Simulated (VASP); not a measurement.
# CsBa3 (Fm-3m) in VASP: single point with PBE

Aim: the single point of CsBa3 with PBE.

Program: VASP 6.6.1. These are calculated values, not measurements. Logs are shortened: lines on timing, memory, paths and dates and some standing lists are left out, and cuts for length are marked.

**1. The cell of the first run**

It takes space group Fm-3m (No. 225, cubic). Conventional cell: a = 10.919 Å, b = 10.919 Å, c = 10.919 Å, α = 90.00°, β = 90.00°, γ = 90.00°.

The cell comes from a database or a generator and needn't be the stable form of this composition.

**2. Single point, PBE (Rb replaced by Cs, lengths x 1.017, strained and moved within the space group)**

File INCAR:

```
ALGO = Normal
EDIFF = 1E-6
ENCUT = 520
GGA = PE
ISIF = 2
ISMEAR = 0
LASPH = T
LCHARG = T
LELF = T
LREAL = F
LVHAR = T
LWAVE = F
NBANDS = 28
NELM = 100
PREC = Accurate
SIGMA = 0.1
```

File KPOINTS:

```
k-points
0
Gamma
  4 4 4
```

File POSCAR:

```
CsBa3
1.0
    0.0000000000      5.4592994182      5.4592994182
    5.4592994182      0.0000000000      5.4592994182
    5.4592994182      5.4592994182      0.0000000000
Cs Ba
1 3
Direct
    0.0000000000      0.0000000000      0.0000000000
    0.2500000000      0.2500000000      0.2500000000
    0.7500000000      0.7500000000      0.7500000000
    0.5000000000      0.5000000000      0.5000000000
```

Potentials or basis: VASP PAW PBE potentials, release 64 (Cs_sv, Ba_sv).

Run with:

```bash
cat potpaw_PBE.64/Cs_sv/POTCAR potpaw_PBE.64/Ba_sv/POTCAR > POTCAR
mpirun -np 1 vasp_std > vasp.out
```

OUTCAR:

```text
EDIFF = 1E-6
   ENCUT = 520
   GGA = PE
   ISIF = 2
   ISMEAR = 0
   LASPH = T
   LREAL = F
   NELM = 100
   PREC = Accurate

 ion  position               nearest neighbor table
   1  0.000  0.000  0.000-
   2  0.250  0.250  0.250-   4 4.73   4 4.73   4 4.73   4 4.73
   3  0.750  0.750  0.750-   4 4.73   4 4.73   4 4.73   4 4.73
   4  0.500  0.500  0.500-   2 4.73   2 4.73   2 4.73   2 4.73   3 4.73   3 4.73   3 4.73   3 4.73

  LATTYP: Found a face centered cubic cell.
 ALAT       =    10.9185988364

  Lattice vectors:

 A1 = (   0.0000000000,   5.4592994182,   5.4592994182)
 A2 = (   5.4592994182,   0.0000000000,   5.4592994182)
 A3 = (   5.4592994182,   5.4592994182,   0.0000000000)

Analysis of symmetry for initial positions (statically):
=====================================================================
 Subroutine PRICEL returns:
 Original cell was already a primitive cell.

 Routine SETGRP: Setting up the symmetry group for a
 face centered cubic supercell.

 Subroutine GETGRP returns: Found 48 space group operations
 (whereof 48 operations were pure point group operations)
 out of a pool of 48 trial point group operations.

The static configuration has the point symmetry O_h .

Analysis of symmetry for dynamics (positions and initial velocities):
=====================================================================
 Subroutine PRICEL returns:
 Original cell was already a primitive cell.

 Routine SETGRP: Setting up the symmetry group for a
 face centered cubic supercell.

 Subroutine GETGRP returns: Found 48 space group operations
 (whereof 48 operations were pure point group operations)
 out of a pool of 48 trial point group operations.

The dynamic configuration has the point symmetry O_h .

 Subroutine INISYM returns: Found 48 space group operations
 (whereof 48 operations are pure point group operations),
 and found     1 'primitive' translations

----------------------------------------------------------------------------------------

                                     Primitive cell

  volume of cell :     325.4174

  direct lattice vectors                    reciprocal lattice vectors
     0.000000000  5.459299418  5.459299418    -0.091586843  0.091586843  0.091586843
     5.459299418  0.000000000  5.459299418     0.091586843 -0.091586843  0.091586843
     5.459299418  5.459299418  0.000000000     0.091586843  0.091586843 -0.091586843

  length of vectors
     7.720615278  7.720615278  7.720615278     0.158633066  0.158633066  0.158633066

  position of ions in fractional coordinates (direct lattice)
     0.000000000  0.000000000  0.000000000
     0.250000000  0.250000000  0.250000000
     0.750000000  0.750000000  0.750000000
     0.500000000  0.500000000  0.500000000

  ion indices of the primitive-cell ions
   primitive index   ion index
                 1           1
                 2           2
                 3           3
                 4           4

----------------------------------------------------------------------------------------

 KPOINTS: k-points

Automatic generation of k-mesh.
 Grid dimensions read from file:
 generate k-points for:    4    4    4

 Generating k-lattice:

  Cartesian coordinates                     Fractional coordinates (reciprocal lattice)
    -0.022896711  0.022896711  0.022896711     0.250000000  0.000000000  0.000000000
     0.022896711 -0.022896711  0.022896711     0.000000000  0.250000000  0.000000000
     0.022896711  0.022896711 -0.022896711     0.000000000  0.000000000  0.250000000

  Length of vectors
     0.039658266  0.039658266  0.039658266

  Shift w.r.t. Gamma in fractional coordinates (k-lattice)
     0.000000000  0.000000000  0.000000000

 Subroutine IBZKPT returns following result:
 ===========================================

 Found      8 irreducible k-points:

 Following reciprocal coordinates:
            Coordinates               Weight
  0.000000  0.000000  0.000000      1.000000
  0.250000  0.000000  0.000000      8.000000
  0.500000  0.000000  0.000000      4.000000
  0.250000  0.250000  0.000000      6.000000
  0.500000  0.250000  0.000000     24.000000
 -0.250000  0.250000  0.000000     12.000000
  0.500000  0.500000  0.000000      3.000000
 -0.250000  0.500000  0.250000      6.000000
   k-points           NKPTS =      8   k-points in BZ     NKDIM =      8   number of bands    NBANDS=     28
   number of dos      NEDOS =    301   number of ions     NIONS =      4
   total plane-waves  NPLWV = 216000
   dimension x,y,z NGX =    60 NGY =   60 NGZ =   60
   dimension x,y,z NGXF=   120 NGYF=  120 NGZF=  120
   ions per type =               1   3
   NGX,Y,Z   is equivalent  to a cutoff of  12.92, 12.92, 12.92 a.u.
   NGXF,Y,Z  is equivalent  to a cutoff of  25.84, 25.84, 25.84 a.u.
 SYSTEM =  unknown system
   PREC   = accura    normal or accurate (medium, high low for compatibility)
   ISTART =      0    job   : 0-new  1-cont  2-samecut
   ICHARG =      2    charge: 1-file 2-atom 10-const
   ISPIN  =      1    spin polarized calculation?
   LNONCOLLINEAR =      F non collinear calculations
   LSORBIT =      F    spin-orbit coupling
   LASPH  =      T    aspherical Exc in radial PAW
   ENCUT  =  520.0 eV  38.22 Ry    6.18 a.u.  14.36 14.36 14.36*2*pi/ulx,y,z
   NELM   =    100;   NELMIN=  2; NELMDL= -5     # of ELM steps
   EDIFF  = 0.1E-05   stopping-criterion for ELM
   LREAL  =      F    real-space projection
[... 7 lines left out ...]
   TEBEG  =    0.0;   TEEND  =   0.0 temperature during run
   PSTRESS=    0.0 pullay stress
   NELECT =      39.0000    total number of electrons
   NUPDOWN=      -1.0000    fix difference up-down
   EMIN   =  10.00;   EMAX   =-10.00  energy-range for DOS
   EFERMI =   0.00;   METHOD = LEGACY
   ISMEAR =     0;   SIGMA  =   0.10  broadening in eV -4-tet -1-fermi 0-gaus
   EFERMI_NEDOS =   21; number of points for ismear=-14 and -15
   IALGO  =     38    algorithm
   IMIX   =      4    mixing-type and parameters
     AMIX     =   0.40;   BMIX     =  1.00
     AMIX_MAG =   1.60;   BMIX_MAG =  1.00
  volume/ion in A,a.u.               =      81.35       549.01
  Fermi-wavevector in a.u.,A,eV,Ry     =   0.807141  1.525275  8.863879  0.651477
  Thomas-Fermi vector in A             =   1.915705
   LORBIT       =      0    0 simple, 1 ext, 2 COOP (PROOUT), +10 PAW based schemes
   GGA     = PE    functional components
   LHFCALC =     F    Hartree Fock is set to
   AEXX    =    0.0000 exact exchange contribution
   IVDW    =     0    specifies the selected vdW correction
   LEPSILON=     F    determine dielectric tensor
   LRPA    =     F    only Hartree local field effects (RPA)
 non-spin polarized calculation
 Gauss-broadening in eV      SIGMA  =   0.10
  energy-cutoff  :      520.00
  volume of cell :      325.42
 maximum number of plane-waves:      8801
 NGX is ok and might be reduce to    60
   NGX = 29   NGY = 29   NGZ = 29

 number of electron      38.9999999 magnetization

 Free energy of the ion-electron system (eV)
  ---------------------------------------------------
  ext. energy  EPLUGINS =         0.00000000
  ---------------------------------------------------
  free energy    TOTEN  =        -5.89763181 eV

  energy without entropy =       -5.85995274  energy(sigma->0) =       -5.87879227

 E-fermi :   0.9391     XC(G=0):  -6.5819

 val. band max:        0.9197860350   @ k =   0.2500   0.2500   0.0000
 cond. band min:       0.9687623496   @ k =   0.2500   0.0000   0.0000
 fundamental gap:      0.0489763146
 Fermi energy:         0.9390915001

 k-point     1 :       0.0000    0.0000    0.0000
  band No.  band energies     occupation
      1     -28.6110      2.00000
      2     -28.6085      2.00000
      3     -28.4479      2.00000
      4     -21.9510      2.00000
      5     -13.7486      2.00000
      6     -13.7486      2.00000
[... 20 lines left out ...]
     27       2.7633      0.00000
     28       2.7633      0.00000

 k-point     2 :       0.2500    0.0000    0.0000
  band No.  band energies     occupation
      1     -28.6106      2.00000
      2     -28.6088      2.00000
      3     -28.4481      2.00000
      4     -21.9510      2.00000
      5     -13.7564      2.00000
      6     -13.7531      2.00000
[... 20 lines left out ...]
     27       2.4927      0.00000
     28       2.7072      0.00000

 k-point     3 :       0.5000    0.0000    0.0000
  band No.  band energies     occupation
      1     -28.6096      2.00000
      2     -28.6095      2.00000
      3     -28.4482      2.00000
      4     -21.9510      2.00000
      5     -13.7564      2.00000
      6     -13.7564      2.00000
[... 20 lines left out ...]
     27       2.0609      0.00000
     28       2.0609      0.00000

 k-point     4 :       0.2500    0.2500    0.0000
  band No.  band energies     occupation
      1     -28.6105      2.00000
      2     -28.6088      2.00000
      3     -28.4481      2.00000
      4     -21.9510      2.00000
      5     -13.7652      2.00000
      6     -13.7652      2.00000
[... 20 lines left out ...]
     27       2.6187      0.00000
     28       2.8600      0.00000

 k-point     5 :       0.5000    0.2500    0.0000
  band No.  band energies     occupation
      1     -28.6098      2.00000
      2     -28.6093      2.00000
      3     -28.4483      2.00000
      4     -21.9510      2.00000
      5     -13.7681      2.00000
      6     -13.7658      2.00000
[... 20 lines left out ...]
     27       2.2414      0.00000
     28       2.4318      0.00000

 k-point     6 :      -0.2500    0.2500    0.0000
  band No.  band energies     occupation
      1     -28.6100      2.00000
      2     -28.6092      2.00000
      3     -28.4482      2.00000
      4     -21.9510      2.00000
      5     -13.7645      2.00000
      6     -13.7580      2.00000
[... 20 lines left out ...]
     27       2.2174      0.00000
     28       2.6297      0.00000

 k-point     7 :       0.5000    0.5000    0.0000
  band No.  band energies     occupation
      1     -28.6099      2.00000
      2     -28.6092      2.00000
      3     -28.4483      2.00000
      4     -21.9510      2.00000
      5     -13.7759      2.00000
      6     -13.7759      2.00000
[... 20 lines left out ...]
     27       2.5025      0.00000
     28       2.5025      0.00000

 k-point     8 :      -0.2500    0.5000    0.2500
  band No.  band energies     occupation
      1     -28.6095      2.00000
      2     -28.6095      2.00000
      3     -28.4483      2.00000
      4     -21.9510      2.00000
      5     -13.7759      2.00000
      6     -13.7536      2.00000
[... 20 lines left out ...]
     27       2.0699      0.00000
     28       2.4451      0.00000

------------------------ aborting loop because EDIFF is reached ----------------------------------------

  FORCE on cell =-STRESS in cart. coord.  units (eV):
  Direction    XX          YY          ZZ          XY          YZ          ZX
  --------------------------------------------------------------------------------------
  -------------------------------------------------------------------------------------
  Total       -1.1137183     -1.1137183     -1.1137183      0.0000000      0.0000000     -0.0000000
  in kB       -5.4833405     -5.4833405     -5.4833405      0.0000000      0.0000000     -0.0000000
  external PRESSURE =      -5.4833405 kB  Pullay stress =       0.0000000 kB

 VOLUME and BASIS-vectors are now :
 -----------------------------------------------------------------------------
  energy-cutoff  :      520.00
  volume of cell :      325.42
      direct lattice vectors                 reciprocal lattice vectors
     0.000000000  5.459299418  5.459299418    -0.091586843  0.091586843  0.091586843
     5.459299418  0.000000000  5.459299418     0.091586843 -0.091586843  0.091586843
     5.459299418  5.459299418  0.000000000     0.091586843  0.091586843 -0.091586843

 POSITION                                       TOTAL-FORCE (eV/Angst)
 -----------------------------------------------------------------------------------
      0.00000      0.00000      0.00000         0.000000      0.000000      0.000000
      2.72965      2.72965      2.72965        -0.000000     -0.000000     -0.000000
      8.18895      8.18895      8.18895        -0.000000      0.000000      0.000000
      5.45930      5.45930      5.45930         0.000000      0.000000      0.000000
 -----------------------------------------------------------------------------------
    total drift:                                0.000000      0.000000     -0.000000

  FREE ENERGIE OF THE ION-ELECTRON SYSTEM (eV)
  ---------------------------------------------------
  free  energy   TOTEN  =        -5.8976318055 eV

  energy  without entropy=       -5.8599527420  energy(sigma->0) =       -5.87879227
```

Run time: 66 s. Hardware: 1 thread of AMD EPYC 9R45 (Zen 5), shared host; peak memory 0.45 GiB.

Results:

```
Free energy            : -5.8976 eV
Pressure               : -0.5 GPa
Band gap on the k mesh : none (metal or under the smearing width)
```

Levels at points of the mesh, in eV from the Fermi level:
```csv
k point,band 16,band 17,band 18,band 19,band 20,band 21,band 22,band 23
"(0.00, 0.00, 0.00)",-9.74,-2.40,-0.14,-0.14,0.48,0.48,0.48,0.51
"(0.50, 0.00, 0.00)",-9.74,-1.33,-1.08,0.31,0.31,0.32,0.39,0.39
"(0.50, 0.50, 0.00)",-9.74,-0.94,-0.91,-0.68,-0.39,0.68,0.74,0.74
```

The run has no spin-orbit coupling, so splittings on Ba, Cs are missing.
